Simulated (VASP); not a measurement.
Here is a VASP 6.6.1 calculation.

INCAR

```
PREC = Accurate
ENCUT = 600
EDIFF = 1E-6
ISMEAR = -1
SIGMA = 0.02
LREAL = F
LASPH = T
NELM = 150
ALGO = Normal
ISIF = 3
LWAVE = F
LCHARG = F
ISPIN = 2
MAGMOM = 2.42 1.06 -0.83 0.28 0 0 0 0
LORBIT = 11
LMAXMIX = 6
LDAU = T
LDAUTYPE = 2
LDAUL = 3 -1
LDAUU = 4 0
LDAUJ = 0.5 0
LDAUPRINT = 1
GGA = PS
IBRION = 2
NSW = 60
EDIFFG = -0.02
```

The input NdN.cif:

```cif
data_NdN
_cell_length_a 5.13200000
_cell_length_b 5.13200000
_cell_length_c 5.13200000
_cell_angle_alpha 90.00000000
_cell_angle_beta 90.00000000
_cell_angle_gamma 90.00000000
_space_group_name_H-M_alt 'Fm-3m'
_space_group_name_Hall '-F 4 2 3'
_space_group_IT_number 225
loop_
_space_group_symop_operation_xyz
'x,y,z'
'-x,-y,-z'
'-y,x,z'
'y,-x,-z'
'-x,-y,z'
'x,y,-z'
'y,-x,z'
'-y,x,-z'
'x,-y,-z'
'-x,y,z'
'-y,-x,-z'
'y,x,z'
'-x,y,-z'
'x,-y,z'
'y,x,-z'
'-y,-x,z'
'z,x,y'
'-z,-x,-y'
'z,-y,x'
'-z,y,-x'
'z,-x,-y'
'-z,x,y'
'z,y,-x'
'-z,-y,x'
'-z,x,-y'
'z,-x,y'
'-z,-y,-x'
'z,y,x'
'-z,-x,y'
'z,x,-y'
'-z,y,x'
'z,-y,-x'
'y,z,x'
'-y,-z,-x'
'x,z,-y'
'-x,-z,y'
'-y,z,-x'
'y,-z,x'
'-x,z,y'
'x,-z,-y'
'-y,-z,x'
'y,z,-x'
'-x,-z,-y'
'x,z,y'
'y,-z,-x'
'-y,z,x'
'x,-z,y'
'-x,z,-y'
'x,y+1/2,z+1/2'
'-x,-y+1/2,-z+1/2'
'-y,x+1/2,z+1/2'
'y,-x+1/2,-z+1/2'
'-x,-y+1/2,z+1/2'
'x,y+1/2,-z+1/2'
'y,-x+1/2,z+1/2'
'-y,x+1/2,-z+1/2'
'x,-y+1/2,-z+1/2'
'-x,y+1/2,z+1/2'
'-y,-x+1/2,-z+1/2'
'y,x+1/2,z+1/2'
'-x,y+1/2,-z+1/2'
[... 41 lines left out ...]
'y+1/2,-x,z+1/2'
'-y+1/2,x,-z+1/2'
'x+1/2,-y,-z+1/2'
'-x+1/2,y,z+1/2'
'-y+1/2,-x,-z+1/2'
'y+1/2,x,z+1/2'
'-x+1/2,y,-z+1/2'
'x+1/2,-y,z+1/2'
'y+1/2,x,-z+1/2'
'-y+1/2,-x,z+1/2'
'z+1/2,x,y+1/2'
'-z+1/2,-x,-y+1/2'
'z+1/2,-y,x+1/2'
'-z+1/2,y,-x+1/2'
'z+1/2,-x,-y+1/2'
'-z+1/2,x,y+1/2'
'z+1/2,y,-x+1/2'
'-z+1/2,-y,x+1/2'
'-z+1/2,x,-y+1/2'
'z+1/2,-x,y+1/2'
'-z+1/2,-y,-x+1/2'
'z+1/2,y,x+1/2'
'-z+1/2,-x,y+1/2'
'z+1/2,x,-y+1/2'
'-z+1/2,y,x+1/2'
'z+1/2,-y,-x+1/2'
'y+1/2,z,x+1/2'
'-y+1/2,-z,-x+1/2'
'x+1/2,z,-y+1/2'
'-x+1/2,-z,y+1/2'
'-y+1/2,z,-x+1/2'
'y+1/2,-z,x+1/2'
'-x+1/2,z,y+1/2'
'x+1/2,-z,-y+1/2'
'-y+1/2,-z,x+1/2'
'y+1/2,z,-x+1/2'
'-x+1/2,-z,-y+1/2'
'x+1/2,z,y+1/2'
'y+1/2,-z,-x+1/2'
'-y+1/2,z,x+1/2'
'x+1/2,-z,y+1/2'
'-x+1/2,z,-y+1/2'
'x+1/2,y+1/2,z'
'-x+1/2,-y+1/2,-z'
'-y+1/2,x+1/2,z'
'y+1/2,-x+1/2,-z'
'-x+1/2,-y+1/2,z'
'x+1/2,y+1/2,-z'
'y+1/2,-x+1/2,z'
'-y+1/2,x+1/2,-z'
'x+1/2,-y+1/2,-z'
'-x+1/2,y+1/2,z'
'-y+1/2,-x+1/2,-z'
'y+1/2,x+1/2,z'
'-x+1/2,y+1/2,-z'
'x+1/2,-y+1/2,z'
'y+1/2,x+1/2,-z'
'-y+1/2,-x+1/2,z'
'z+1/2,x+1/2,y'
'-z+1/2,-x+1/2,-y'
'z+1/2,-y+1/2,x'
'-z+1/2,y+1/2,-x'
'z+1/2,-x+1/2,-y'
'-z+1/2,x+1/2,y'
'z+1/2,y+1/2,-x'
'-z+1/2,-y+1/2,x'
'-z+1/2,x+1/2,-y'
'z+1/2,-x+1/2,y'
'-z+1/2,-y+1/2,-x'
'z+1/2,y+1/2,x'
'-z+1/2,-x+1/2,y'
'z+1/2,x+1/2,-y'
'-z+1/2,y+1/2,x'
'z+1/2,-y+1/2,-x'
'y+1/2,z+1/2,x'
'-y+1/2,-z+1/2,-x'
'x+1/2,z+1/2,-y'
'-x+1/2,-z+1/2,y'
'-y+1/2,z+1/2,-x'
'y+1/2,-z+1/2,x'
'-x+1/2,z+1/2,y'
'x+1/2,-z+1/2,-y'
'-y+1/2,-z+1/2,x'
'y+1/2,z+1/2,-x'
'-x+1/2,-z+1/2,-y'
'x+1/2,z+1/2,y'
'y+1/2,-z+1/2,-x'
'-y+1/2,z+1/2,x'
'x+1/2,-z+1/2,y'
'-x+1/2,z+1/2,-y'
loop_
_atom_site_label
_atom_site_type_symbol
_atom_site_symmetry_multiplicity
_atom_site_Wyckoff_symbol
_atom_site_fract_x
_atom_site_fract_y
_atom_site_fract_z
_atom_site_occupancy
Nd1 Nd 4 b 0.5000000000 0.0000000000 0.0000000000 1
N1 N 4 a 0.0000000000 0.0000000000 0.0000000000 1
```

The input KPOINTS:

```
regular mesh
0
Gamma
  5 5 5
```

Contents of POSCAR:

```
Nd N 
 1.0000000000000000
     5.1319999999999997    0.0000000000000000    0.0000000000000000
     0.0000000000000000    5.1319999999999997    0.0000000000000000
     0.0000000000000000    0.0000000000000000    5.1319999999999997
 Nd  N  
   4   4
Cartesian
  2.5659999999999998  0.0000000000000000  0.0000000000000000
  0.0000000000000000  2.5659999999999998  0.0000000000000000
  0.0000000000000000  0.0000000000000000  2.5659999999999998
  2.5659999999999998  2.5659999999999998  2.5659999999999998
  0.0000000000000000  0.0000000000000000  0.0000000000000000
  0.0000000000000000  2.5659999999999998  2.5659999999999998
  2.5659999999999998  0.0000000000000000  2.5659999999999998
  2.5659999999999998  2.5659999999999998  0.0000000000000000
```

Potentials or basis: VASP PAW PBE potentials, release 64 (Nd_3, N), 4f in core.

The run is started by

```console
$ ase convert -i cif -o vasp NdN.cif POSCAR
$ cat potpaw_PBE.64/Nd_3/POTCAR potpaw_PBE.64/N/POTCAR > POTCAR
$ mpirun -np 1 vasp_std > vasp.out
```

Estimate the relaxed volume.

16.62 Å³/atom.

Predict the relaxed cell.

a = 5.104 Å, b = 5.104 Å, c = 5.104 Å, α = 90.00°, β = 90.00°, γ = 90.00°.

The path:
```csv
step,energy change (eV),largest force (eV/Å),pressure (GPa),volume (Å³)
1,0.0000,0.0000,-2.27,135.16
2,0.0052,0.0000,2.80,130.54
3,-0.0157,0.0000,-0.01,132.98
```

Caveat: the magnetic or orbital state may not be the lowest; U is put on an f shell that these potentials keep in the core, so it has next to no effect; the PAW data sets were made with another functional, which shifts forces and pressure a little. The state reached can hang on the start; a lower one may exist.

Run time: the PBEsol+U cell relaxation behind this (8 atoms in its input) took 13 min (wall time) on one MPI rank of Intel Xeon Platinum 8488C (Sapphire Rapids). The host was shared with other jobs.
